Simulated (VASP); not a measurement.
# NbRu (P4/mmm) in VASP: notebook

NbRu is run at these levels: BLYP+D3(BJ), PBEsol+D3(BJ), LDA; tasks: single point, relaxation of cell and atoms.

All numbers are computed with VASP 6.6.1; they aren't measurements. Logs are shortened: lines on timing, memory, paths and dates and some standing lists are left out, and cuts for length are marked.

## 1. The cell of the first run

It takes space group P4/mmm (No. 123, tetragonal). Conventional cell: a = 3.010 Å, b = 3.010 Å, c = 3.421 Å, α = 90.00°, β = 90.00°, γ = 90.00°. Within 3.6 Å of Nb (site symmetry 4/mmm) lie 8 Ru at 2.73 Å and 6 Nb at 3.01 to 3.42 Å. Ru (site symmetry 4/mmm) has 8 Nb at 2.73 Å and 6 Ru at 3.01 to 3.42 Å within 3.6 Å.

## 2. Single point, BLYP+D3(BJ)

File INCAR:

```
SYSTEM = NbRu
PREC = Accurate
ENCUT = 520
EDIFF = 1E-6
ISMEAR = -1
SIGMA = 0.1
LREAL = .FALSE.
LASPH = .TRUE.
NELM = 60
ALGO = Normal
ISIF = 2
LWAVE = .FALSE.
LCHARG = .FALSE.
GGA = B5
ALDAX = 1.0
AGGAX = 1.0
AGGAC = 1.0
ALDAC = 0.0
IVDW = 12
VDW_S6 = 1.0
VDW_S8 = 2.6996
VDW_A1 = 0.4298
VDW_A2 = 4.2359
NBANDS = 20
```

File KPOINTS:

```
Automatic mesh
0
G
  11 11 10
  0 0 0
```

File POSCAR:

```
NbRu
1.0
    3.0098276746      0.0000000000      0.0000000000
    0.0000000000      3.0098276746      0.0000000000
    0.0000000000      0.0000000000      3.4207661312
Nb Ru
1 1
Direct
    0.0000000000      0.0000000000      0.0000000000
    0.5000000000      0.5000000000      0.5000000000
```

Potentials or basis: VASP PAW PBE potentials, release 64 (Nb_sv, Ru_pv).

Launch:

```sh
> cat potpaw_PBE.64/Nb_sv/POTCAR potpaw_PBE.64/Ru_pv/POTCAR > POTCAR
> mpirun -np 1 vasp_std > vasp.out
```

OUTCAR:

```text
SYSTEM = NbRu
   PREC = Accurate
   ENCUT = 520
   EDIFF = 1E-6
   ISMEAR = -1
   LREAL = .FALSE.
   LASPH = .TRUE.
   NELM = 60
   ISIF = 2
   GGA = B5
   IVDW = 12
 IVDW          = 12

 ion  position               nearest neighbor table
   1  0.000  0.000  0.000-   2 2.73   2 2.73   2 2.73   2 2.73   2 2.73   2 2.73   2 2.73   2 2.73

   2  0.500  0.500  0.500-   1 2.73   1 2.73   1 2.73   1 2.73   1 2.73   1 2.73   1 2.73   1 2.73

  LATTYP: Found a simple tetragonal cell.
 ALAT       =     3.0098276746
 C/A-ratio  =     1.1365322208

  Lattice vectors:

 A1 = (   3.0098276746,   0.0000000000,   0.0000000000)
 A2 = (   0.0000000000,   3.0098276746,   0.0000000000)
 A3 = (   0.0000000000,   0.0000000000,   3.4207661312)

Analysis of symmetry for initial positions (statically):
=====================================================================
 Subroutine PRICEL returns:
 Original cell was already a primitive cell.

 Routine SETGRP: Setting up the symmetry group for a
 simple tetragonal supercell.

 Subroutine GETGRP returns: Found 16 space group operations
 (whereof 16 operations were pure point group operations)
 out of a pool of 16 trial point group operations.

The static configuration has the point symmetry D_4h.

Analysis of symmetry for dynamics (positions and initial velocities):
=====================================================================
 Subroutine PRICEL returns:
 Original cell was already a primitive cell.

 Routine SETGRP: Setting up the symmetry group for a
 simple tetragonal supercell.

 Subroutine GETGRP returns: Found 16 space group operations
 (whereof 16 operations were pure point group operations)
 out of a pool of 16 trial point group operations.

The dynamic configuration has the point symmetry D_4h.

 Subroutine INISYM returns: Found 16 space group operations
 (whereof 16 operations are pure point group operations),
 and found     1 'primitive' translations

----------------------------------------------------------------------------------------

                                     Primitive cell

  volume of cell :      30.9889

  direct lattice vectors                    reciprocal lattice vectors
     3.009827675  0.000000000  0.000000000     0.332244935  0.000000000  0.000000000
     0.000000000  3.009827675  0.000000000     0.000000000  0.332244935  0.000000000
     0.000000000  0.000000000  3.420766131     0.000000000  0.000000000  0.292332174

  length of vectors
     3.009827675  3.009827675  3.420766131     0.332244935  0.332244935  0.292332174

  position of ions in fractional coordinates (direct lattice)
[... 79 lines left out ...]
   EDIFF  = 0.1E-05   stopping-criterion for ELM
   LREAL  =      F    real-space projection
   EDIFFG = 0.1E-04   stopping-criterion for IOM
   NSW    =      0    number of steps for IOM
   IBRION =     -1    ionic relax: 0-MD 1-quasi-New 2-CG
   NFREE  =      0    steps in history (QN), initial steepest desc. (CG)
   ISIF   =      2    stress and relaxation
   ISYM   =      2    0-nonsym 1-usesym 2-fastsym
   POTIM  = 0.5000    time-step for ionic-motion
   TEBEG  =    0.0;   TEEND  =   0.0 temperature during run
   PSTRESS=    0.0 pullay stress
   NELECT =      27.0000    total number of electrons
   NUPDOWN=      -1.0000    fix difference up-down
   EMIN   =  10.00;   EMAX   =-10.00  energy-range for DOS
   EFERMI =   0.00;   METHOD = LEGACY
   ISMEAR =    -1;   SIGMA  =   0.10  broadening in eV -4-tet -1-fermi 0-gaus
   EFERMI_NEDOS =   21; number of points for ismear=-14 and -15
   IALGO  =     38    algorithm
   IMIX   =      4    mixing-type and parameters
     AMIX     =   0.40;   BMIX     =  1.00
     AMIX_MAG =   1.60;   BMIX_MAG =  1.00
  volume/ion in A,a.u.               =      15.49       104.56
  Fermi-wavevector in a.u.,A,eV,Ry     =   1.563606  2.954786 33.264371  2.444862
  Thomas-Fermi vector in A             =   2.666352
   LORBIT       =      0    0 simple, 1 ext, 2 COOP (PROOUT), +10 PAW based schemes
   GGA     = B5    functional components
   LHFCALC =     F    Hartree Fock is set to
   AEXX    =    0.0000 exact exchange contribution
   IVDW    =    12    specifies the selected vdW correction
   LEPSILON=     F    determine dielectric tensor
   LRPA    =     F    only Hartree local field effects (RPA)
 non-spin polarized calculation
  energy-cutoff  :      520.00
  volume of cell :       30.99
 maximum number of plane-waves:       853
 NGX is ok and might be reduce to    24
   NGX = 11   NGY = 11   NGZ = 13

 number of electron      27.0000000 magnetization

 Free energy of the ion-electron system (eV)
  ---------------------------------------------------
  ext. energy  EPLUGINS =         0.00000000
  ---------------------------------------------------
  free energy    TOTEN  =       -17.12824928 eV

  energy without entropy =      -17.04705834  energy(sigma->0) =      -17.08765381

 E-fermi :  13.2349     XC(G=0): -12.6712

 val. band max:       13.2253347042   @ k =   0.2727   0.1818   0.4000
 cond. band min:      13.2460618401   @ k =   0.3636   0.1818   0.0000
 fundamental gap:      0.0207271359
 Fermi energy:        13.2348511432

 k-point     1 :       0.0000    0.0000    0.0000
  band No.  band energies     occupation
      1     -41.9948      2.00000
      2     -29.4515      2.00000
      3     -29.3587      2.00000
      4     -29.3587      2.00000
      5     -18.0695      2.00000
      6     -17.8617      2.00000
[... 541 lines left out ...]
     19      21.6003      0.00000
     20      22.7001      0.00000

 [... further k-points ...]

------------------------ aborting loop because EDIFF is reached ----------------------------------------

 Edisp (eV)   -3.25456

 E8    (eV) :    -2.4802

  FORCE on cell =-STRESS in cart. coord.  units (eV):
  Direction    XX          YY          ZZ          XY          YZ          ZX
  --------------------------------------------------------------------------------------
  -------------------------------------------------------------------------------------
  Total       0.05913     0.05913     0.05459     0.00000     0.00000     0.00000
  in kB       3.05717     3.05717     2.82249     0.00000     0.00000     0.00000
  external pressure =        2.98 kB  Pullay stress =        0.00 kB

 VOLUME and BASIS-vectors are now :
 -----------------------------------------------------------------------------
  energy-cutoff  :      520.00
  volume of cell :       30.99
      direct lattice vectors                 reciprocal lattice vectors
     3.009827675  0.000000000  0.000000000     0.332244935  0.000000000  0.000000000
     0.000000000  3.009827675  0.000000000     0.000000000  0.332244935  0.000000000
     0.000000000  0.000000000  3.420766131     0.000000000  0.000000000  0.292332174

 POSITION                                       TOTAL-FORCE (eV/Angst)
 -----------------------------------------------------------------------------------
      0.00000      0.00000      0.00000         0.000000      0.000000      0.000000
      1.50491      1.50491      1.71038         0.000000      0.000000      0.000000
 -----------------------------------------------------------------------------------
    total drift:                                0.000000      0.000000     -0.000000

  FREE ENERGIE OF THE ION-ELECTRON SYSTEM (eV)
  ---------------------------------------------------
  free  energy   TOTEN  =       -20.3828090557 eV

  energy  without entropy=      -20.3016181181  energy(sigma->0) =      -20.34221359
```

stdout:

```text
POSCAR found type information on POSCAR NbRu
 POSCAR found :  2 types and       2 ions
 scaLAPACK will be used
 -----------------------------------------------------------------------------
|                                                                             |
|                                                                             |
|     You enforced a specific xc type in the INCAR file but a different       |
|     I HOPE YOU KNOW WHAT YOU ARE DOING!                                     |
|                                                                             |
 -----------------------------------------------------------------------------

 LDA part: xc-table for (Slater(with rela. corr.)+VWN5), standard interpolation
 POSCAR, INCAR and KPOINTS ok, starting setup
 FFT: planning ... GRIDC
 FFT: planning ... GRID_SOFT
 FFT: planning ... GRID
 WAVECAR not read
 entering main loop
```

Run time: 91 s. Hardware: 1 thread of Intel Xeon Platinum 8259CL at 2.50GHz (Skylake/Cascade Lake), shared host; peak memory 0.21 GiB.

What came out:

```
Free energy                : -20.3828 eV
Pressure                   : 0.3 GPa
Band gap on the k mesh     : zero (an odd number of electrons rules out a gap without spin polarisation)
Dispersion energy per atom : -1.627 eV
```

Levels at points of the mesh, in eV from the Fermi level:
| k point | band 10 | band 11 | band 12 | band 13 | band 14 | band 15 | band 16 | band 17 |
| --- | --- | --- | --- | --- | --- | --- | --- | --- |
| (0.00, 0.00, 0.00) | -5.42 | -2.32 | -2.32 | -1.28 | 0.19 | 1.70 | 3.67 | 3.87 |
| (0.00, 0.00, 0.50) | -3.78 | -2.55 | -1.56 | -1.56 | -0.62 | 0.16 | 0.64 | 0.64 |

Caveat: the PAW data sets were made with another functional, which shifts forces and pressure a little.

(Part 1 of 2 ends here.)
